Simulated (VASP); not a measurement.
# LuF3 (P-3m1) in VASP: a series of runs

Runs on LuF3. Level: PBEsol. Tasks: single point.

Program: VASP 6.6.1. These are calculated values, not measurements. Logs are shortened: lines on timing, memory, paths and dates and some standing lists are left out, and cuts for length are marked.

### Step 1. The cell of the first run

The structure is trigonal, space group P-3m1 (No. 164). Conventional cell: a = 3.711 Å, b = 3.711 Å, c = 4.092 Å, α = 90.00°, β = 90.00°, γ = 120.00°. Lu (site symmetry -3m) has 8 F at 2.05 to 2.19 Å within 2.7 Å. F (site symmetry 3m) has 3 Lu at 2.19 Å and 6 F at 2.32 to 2.67 Å within 2.9 Å. Within 2.7 Å of F (site symmetry -3m) lie 2 Lu at 2.05 Å and 6 F at 2.67 Å.

### Step 2. Single point, PBEsol

File INCAR:

```
SYSTEM = LuF3
PREC = Accurate
ENCUT = 520
EDIFF = 1E-6
ISMEAR = 0
SIGMA = 0.01
LREAL = .False.
LASPH = .True.
NELM = 100
ALGO = Normal
ISIF = 2
LWAVE = .False.
LCHARG = .False.
GGA = PS
NBANDS = 31
```

File KPOINTS:

```
Automatic mesh
0
Gamma
  5 5 4
  0 0 0
```

File POSCAR:

```
LuF3
1.0
    3.7112919761      0.0000000000      0.0000000000
   -1.8556411251      3.2140656646      0.0000000000
    0.0000000000      0.0000000000      4.0918659838
Lu F
1 3
Direct
    0.0000000000      0.0000000000      0.5000000000
    0.3333333333      0.6666666667      0.6099900000
    0.6666666667      0.3333333333      0.3900100000
    0.0000000000      0.0000000000      0.0000000000
```

Potentials or basis: VASP PAW PBE potentials, release 64 (Lu, F).

Launch:

```
$ cat potpaw_PBE.64/Lu/POTCAR potpaw_PBE.64/F/POTCAR > POTCAR
$ mpirun -np 1 vasp_std > vasp.out
```

OUTCAR:

```text
SYSTEM = LuF3
   PREC = Accurate
   ENCUT = 520
   EDIFF = 1E-6
   ISMEAR = 0
   LREAL = .False.
   LASPH = .True.
   NELM = 100
   ISIF = 2
   GGA = PS

 ion  position               nearest neighbor table
   1  0.000  0.000  0.500-   4 2.05   4 2.05   2 2.19   3 2.19   3 2.19   2 2.19   3 2.19   2 2.19

   2  0.333  0.667  0.610-   1 2.19   1 2.19   1 2.19
   3  0.667  0.333  0.390-   1 2.19   1 2.19   1 2.19
   4  0.000  0.000  0.000-   1 2.05   1 2.05

  LATTYP: Found a hexagonal cell.
 ALAT       =     3.7112919761
 C/A-ratio  =     1.1025448847

  Lattice vectors:

 A1 = (   3.7112919761,   0.0000000000,   0.0000000000)
 A2 = (  -1.8556411251,   3.2140656646,   0.0000000000)
 A3 = (   0.0000000000,   0.0000000000,   4.0918659838)

Analysis of symmetry for initial positions (statically):
=====================================================================
 Subroutine PRICEL returns:
 Original cell was already a primitive cell.

 Routine SETGRP: Setting up the symmetry group for a
 hexagonal supercell.

 Subroutine GETGRP returns: Found 12 space group operations
 (whereof 12 operations were pure point group operations)
 out of a pool of 24 trial point group operations.

The static configuration has the point symmetry D_3d.

Analysis of symmetry for dynamics (positions and initial velocities):
=====================================================================
 Subroutine PRICEL returns:
 Original cell was already a primitive cell.

 Routine SETGRP: Setting up the symmetry group for a
 hexagonal supercell.

 Subroutine GETGRP returns: Found 12 space group operations
 (whereof 12 operations were pure point group operations)
 out of a pool of 24 trial point group operations.

The dynamic configuration has the point symmetry D_3d.

 Subroutine INISYM returns: Found 12 space group operations
 (whereof 12 operations are pure point group operations),
 and found     1 'primitive' translations

----------------------------------------------------------------------------------------

                                     Primitive cell

  volume of cell :      48.8092

  direct lattice vectors                    reciprocal lattice vectors
     3.711291976  0.000000000  0.000000000     0.269447946  0.155565798  0.000000000
    -1.855641125  3.214065665  0.000000000     0.000000000  0.311132411  0.000000000
     0.000000000  0.000000000  4.091865984     0.000000000  0.000000000  0.244387281

  length of vectors
     3.711291976  3.711283078  4.091865984     0.311131665  0.311132411  0.244387281

  position of ions in fractional coordinates (direct lattice)
     0.000000000  0.000000000  0.500000000
     0.333333333  0.666666667  0.609990000
     0.666666667  0.333333333  0.390010000
     0.000000000  0.000000000  0.000000000

  ion indices of the primitive-cell ions
   primitive index   ion index
                 1           1
                 2           2
                 3           3
                 4           4

----------------------------------------------------------------------------------------

 KPOINTS: Automatic mesh

Automatic generation of k-mesh.
 Grid dimensions read from file:
 generate k-points for:    5    5    4

 Generating k-lattice:

  Cartesian coordinates                     Fractional coordinates (reciprocal lattice)
     0.053889589  0.031113160  0.000000000     0.200000000  0.000000000  0.000000000
     0.000000000  0.062226482  0.000000000     0.000000000  0.200000000  0.000000000
     0.000000000  0.000000000  0.061096820     0.000000000  0.000000000  0.250000000

  Length of vectors
     0.062226333  0.062226482  0.061096820

  Shift w.r.t. Gamma in fractional coordinates (k-lattice)
     0.000000000  0.000000000  0.000000000

 Subroutine IBZKPT returns following result:
 ===========================================

 Found     17 irreducible k-points:

 Following reciprocal coordinates:
            Coordinates               Weight
  0.000000  0.000000  0.000000      1.000000
  0.200000 -0.000000  0.000000      6.000000
  0.400000 -0.000000  0.000000      6.000000
  0.200000  0.200000  0.000000      6.000000
  0.400000  0.200000  0.000000      6.000000
  0.000000  0.000000  0.250000      2.000000
[... 9 lines left out ...]
  0.200000  0.200000  0.500000      6.000000
  0.400000  0.200000  0.500000      6.000000
   k-points           NKPTS =     17   k-points in BZ     NKDIM =     17   number of bands    NBANDS=     31
   number of dos      NEDOS =    301   number of ions     NIONS =      4
   total plane-waves  NPLWV =  23520
   dimension x,y,z NGX =    28 NGY =   28 NGZ =   30
   dimension x,y,z NGXF=    56 NGYF=   56 NGZF=   60
   ions per type =               1   3
   NGX,Y,Z   is equivalent  to a cutoff of  12.54, 12.54, 12.19 a.u.
   NGXF,Y,Z  is equivalent  to a cutoff of  25.08, 25.09, 24.38 a.u.
 SYSTEM =  LuF3
   PREC   = accura    normal or accurate (medium, high low for compatibility)
   ISTART =      0    job   : 0-new  1-cont  2-samecut
   ICHARG =      2    charge: 1-file 2-atom 10-const
   ISPIN  =      1    spin polarized calculation?
   LNONCOLLINEAR =      F non collinear calculations
   LSORBIT =      F    spin-orbit coupling
   LASPH  =      T    aspherical Exc in radial PAW
   ENCUT  =  520.0 eV  38.22 Ry    6.18 a.u.   6.90  6.90  7.61*2*pi/ulx,y,z
   NELM   =    100;   NELMIN=  2; NELMDL= -5     # of ELM steps
   EDIFF  = 0.1E-05   stopping-criterion for ELM
   LREAL  =      F    real-space projection
   EDIFFG = 0.1E-04   stopping-criterion for IOM
   NSW    =      0    number of steps for IOM
   IBRION =     -1    ionic relax: 0-MD 1-quasi-New 2-CG
   NFREE  =      0    steps in history (QN), initial steepest desc. (CG)
   ISIF   =      2    stress and relaxation
   ISYM   =      2    0-nonsym 1-usesym 2-fastsym
   POTIM  = 0.5000    time-step for ionic-motion
   TEBEG  =    0.0;   TEEND  =   0.0 temperature during run
   PSTRESS=    0.0 pullay stress
   NELECT =      46.0000    total number of electrons
   NUPDOWN=      -1.0000    fix difference up-down
   EMIN   =  10.00;   EMAX   =-10.00  energy-range for DOS
   EFERMI =   0.00;   METHOD = LEGACY
   ISMEAR =     0;   SIGMA  =   0.01  broadening in eV -4-tet -1-fermi 0-gaus
   EFERMI_NEDOS =   21; number of points for ismear=-14 and -15
   IALGO  =     38    algorithm
   IMIX   =      4    mixing-type and parameters
     AMIX     =   0.40;   BMIX     =  1.00
     AMIX_MAG =   1.60;   BMIX_MAG =  1.00
  volume/ion in A,a.u.               =      12.20        82.35
  Fermi-wavevector in a.u.,A,eV,Ry     =   1.605069  3.033140 35.051958  2.576246
  Thomas-Fermi vector in A             =   2.701474
   LORBIT       =      0    0 simple, 1 ext, 2 COOP (PROOUT), +10 PAW based schemes
   GGA     = PS    functional components
   LHFCALC =     F    Hartree Fock is set to
   AEXX    =    0.0000 exact exchange contribution
   IVDW    =     0    specifies the selected vdW correction
   LEPSILON=     F    determine dielectric tensor
   LRPA    =     F    only Hartree local field effects (RPA)
 non-spin polarized calculation
 Gauss-broadening in eV      SIGMA  =   0.01
  energy-cutoff  :      520.00
  volume of cell :       48.81
 maximum number of plane-waves:      1324
 NGX is ok and might be reduce to    28
   NGX = 13   NGY = 13   NGZ = 15

 number of electron      46.0000024 magnetization

 Free energy of the ion-electron system (eV)
  ---------------------------------------------------
  ext. energy  EPLUGINS =         0.00000000
  ---------------------------------------------------
  free energy    TOTEN  =       -26.41074155 eV

  energy without entropy =      -26.41074155  energy(sigma->0) =      -26.41074155

 E-fermi :  -0.3407     XC(G=0): -10.8639

 val. band max:       -0.4229261653   @ k =   0.4000   0.2000   0.0000
 cond. band min:       6.0095010424   @ k =   0.0000   0.0000   0.0000
 fundamental gap:      6.4324272077
 Fermi energy:        -0.3406686861

 k-point     1 :       0.0000    0.0000    0.0000
  band No.  band energies     occupation
      1     -52.9519      2.00000
      2     -24.1435      2.00000
      3     -23.7786      2.00000
      4     -23.7785      2.00000
      5     -22.9471      2.00000
      6     -21.8339      2.00000
[... 23 lines left out ...]
     30      13.2094      0.00000
     31      15.4566      0.00000

 k-point     2 :       0.2000   -0.0000    0.0000
  band No.  band energies     occupation
      1     -52.9470      2.00000
      2     -24.6232      2.00000
      3     -24.0890      2.00000
      4     -23.8136      2.00000
      5     -22.0719      2.00000
      6     -21.7288      2.00000
[... 23 lines left out ...]
     30      13.3234      0.00000
     31      15.2078      0.00000

 k-point     3 :       0.4000   -0.0000    0.0000
  band No.  band energies     occupation
      1     -52.9391      2.00000
      2     -25.2586      2.00000
      3     -23.9853      2.00000
      4     -23.8693      2.00000
      5     -22.0295      2.00000
      6     -21.8151      2.00000
[... 23 lines left out ...]
     30      12.2507      0.00000
     31      15.6089      0.00000

 k-point     4 :       0.2000    0.2000    0.0000
  band No.  band energies     occupation
      1     -52.9406      2.00000
      2     -25.0386      2.00000
      3     -24.1817      2.00000
      4     -23.9536      2.00000
      5     -21.8809      2.00000
      6     -21.4744      2.00000
[... 23 lines left out ...]
     30      13.2819      0.00000
     31      14.3518      0.00000

 k-point     5 :       0.4000    0.2000    0.0000
  band No.  band energies     occupation
      1     -52.9367      2.00000
      2     -25.1569      2.00000
      3     -24.4209      2.00000
      4     -23.9609      2.00000
      5     -21.8616      2.00000
      6     -21.4456      2.00000
[... 23 lines left out ...]
     30      12.1971      0.00000
     31      14.1442      0.00000
[... 304 lines left out ...]
     30      13.3914      0.00000
     31      15.3290      0.00000

 k-point    15 :       0.4000   -0.0000    0.5000
  band No.  band energies     occupation
      1     -52.9361      2.00000
      2     -25.2940      2.00000
      3     -25.1101      2.00000
      4     -23.8598      2.00000
      5     -21.9915      2.00000
      6     -20.6530      2.00000
[... 23 lines left out ...]
     30      13.2210      0.00000
     31      14.8632      0.00000

 k-point    16 :       0.2000    0.2000    0.5000
  band No.  band energies     occupation
      1     -52.9376      2.00000
      2     -25.1884      2.00000
      3     -25.0231      2.00000
      4     -24.1071      2.00000
      5     -21.5044      2.00000
      6     -21.1047      2.00000
[... 23 lines left out ...]
     30      13.1548      0.00000
     31      15.1049      0.00000

 k-point    17 :       0.4000    0.2000    0.5000
  band No.  band energies     occupation
      1     -52.9336      2.00000
      2     -25.1996      2.00000
      3     -25.0875      2.00000
      4     -24.4096      2.00000
      5     -21.4536      2.00000
      6     -20.7010      2.00000
[... 23 lines left out ...]
     30      13.7784      0.00000
     31      14.4581      0.00000

------------------------ aborting loop because EDIFF is reached ----------------------------------------

  FORCE on cell =-STRESS in cart. coord.  units (eV):
  Direction    XX          YY          ZZ          XY          YZ          ZX
  --------------------------------------------------------------------------------------
  -------------------------------------------------------------------------------------
  Total        5.6978092      5.6977827      6.7343693      0.0000086      0.0000000      0.0000000
  in kB      187.0325583    187.0316892    221.0580041      0.0002830      0.0000000      0.0000000
  external PRESSURE =     198.3740839 kB  Pullay stress =       0.0000000 kB

 VOLUME and BASIS-vectors are now :
 -----------------------------------------------------------------------------
  energy-cutoff  :      520.00
  volume of cell :       48.81
      direct lattice vectors                 reciprocal lattice vectors
     3.711291976  0.000000000  0.000000000     0.269447946  0.155565798  0.000000000
    -1.855641125  3.214065665  0.000000000     0.000000000  0.311132411  0.000000000
     0.000000000  0.000000000  4.091865984     0.000000000  0.000000000  0.244387281

 POSITION                                       TOTAL-FORCE (eV/Angst)
 -----------------------------------------------------------------------------------
      0.00000      0.00000      2.04593        -0.000000      0.000000      0.000000
      0.00000      2.14271      2.49600        -0.000000     -0.000000      0.559023
      1.85565      1.07136      1.59587         0.000000      0.000000     -0.559023
      0.00000      0.00000      0.00000        -0.000000      0.000000      0.000000
 -----------------------------------------------------------------------------------
    total drift:                               -0.000000      0.000000     -0.000000

  FREE ENERGIE OF THE ION-ELECTRON SYSTEM (eV)
  ---------------------------------------------------
  free  energy   TOTEN  =       -26.4107415490 eV

  energy  without entropy=      -26.4107415490  energy(sigma->0) =      -26.41074155
```

It used 42 s of CPU time on 1 thread of AMD EPYC 7R13 Processor (Zen 3), on a shared host.

Results:

```yaml
Free_energy: -26.4107 eV
Pressure: 19.8 GPa
Largest_force: 0.559 eV/Å
Band_gap_on_the_k_mesh: 6.43 eV, indirect (least direct gap 6.54 eV)
```

Forces on the atoms (eV/Å):
```
Lu   0.000  0.000  0.000
F    0.000  0.000  0.559
F    0.000  0.000 -0.559
F    0.000  0.000  0.000
```

Levels at points of the mesh, in eV from the valence-band top:
```csv
k point,band 20,band 21,band 22,band 23,band 24,band 25,band 26,band 27
"(0.00, 0.00, 0.00)",-0.68,-0.40,-0.40,-0.11,6.43,7.52,7.52,11.12
"(0.00, 0.00, 0.50)",-0.72,-0.65,-0.56,-0.56,8.71,8.71,9.27,9.41
```

Caveat: the PAW data sets were made with another functional, which shifts forces and pressure a little; spin-orbit coupling is left out, which moves the levels of the heavy elements. A hybrid or GW would open this gap; PBEsol tends to underestimate it.

(Continued in part 2 of 2.)
